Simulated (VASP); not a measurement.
**CuAs2 under changes of volume**

One of the cells (18.774 Å³/atom); the others are scaled copies at fixed shape and fractional positions:

```xyz
3
Lattice="-2.1475 2.1475 3.0532 2.1475 -2.1475 3.0532 2.1475 2.1475 -3.0532" Properties=species:S:1:pos:R:3 pbc="T T T"
As    2.1475    0.0000    1.5266
As    0.0000    2.1475    1.5266
Cu    0.0000    0.0000    0.0000
```

The cell comes from a database or a generator and needn't be the stable form of this composition.

- Program: VASP 6.6.1
- Functional: r2SCAN
- Potentials or basis: VASP PAW PBE potentials, release 64 (As, Cu)
- Cutoff: 520 eV
- k mesh: 9 × 9 × 9
- Occupations: fermi-dirac, width 0.05 eV
- Spin: no spin polarisation

```csv
volume (Å³/atom),energy over the lowest point (meV/atom),pressure (GPa)
17.302,?,?
17.670,2.57,2.1
18.038,0.00,0.0
18.774,8.08,-3.4
19.142,17.83,-5.1
19.510,30.87,-6.4
```

Q: What does the run at 17.302 Å³/atom give?

A: Energy over the lowest point 10.23 meV/atom; pressure 4.5 GPa.

Worked out: A Birch-Murnaghan fit of order 3 (a polynomial in V^(-2/3)) to the other rows has its minimum at 18.05 Å³/atom with B0 = V·E''(V) = 97 GPa and B' = 4.4 at fixed shape and positions, which overstates the stiffness. It gives 10.23 meV/atom at 17.302 Å³/atom, against the run's 10.23, and -dE/dV = 4.5 GPa, against 4.5.

Energies are extrapolated to zero smearing.

Caveats: the PAW data sets were made with another functional, which shifts forces and pressure a little.

Time and hardware: 6 timed runs behind this (r2SCAN equation of state; inputs of 3 atoms) took 1.9 to 2.8 min of wall time each (median 2.5 min), on one MPI rank of Intel Xeon Platinum 8488C (Sapphire Rapids). Launch command: `mpirun -np 1 vasp_std > vasp.out`. The hosts were shared with other jobs, which can slow a run.
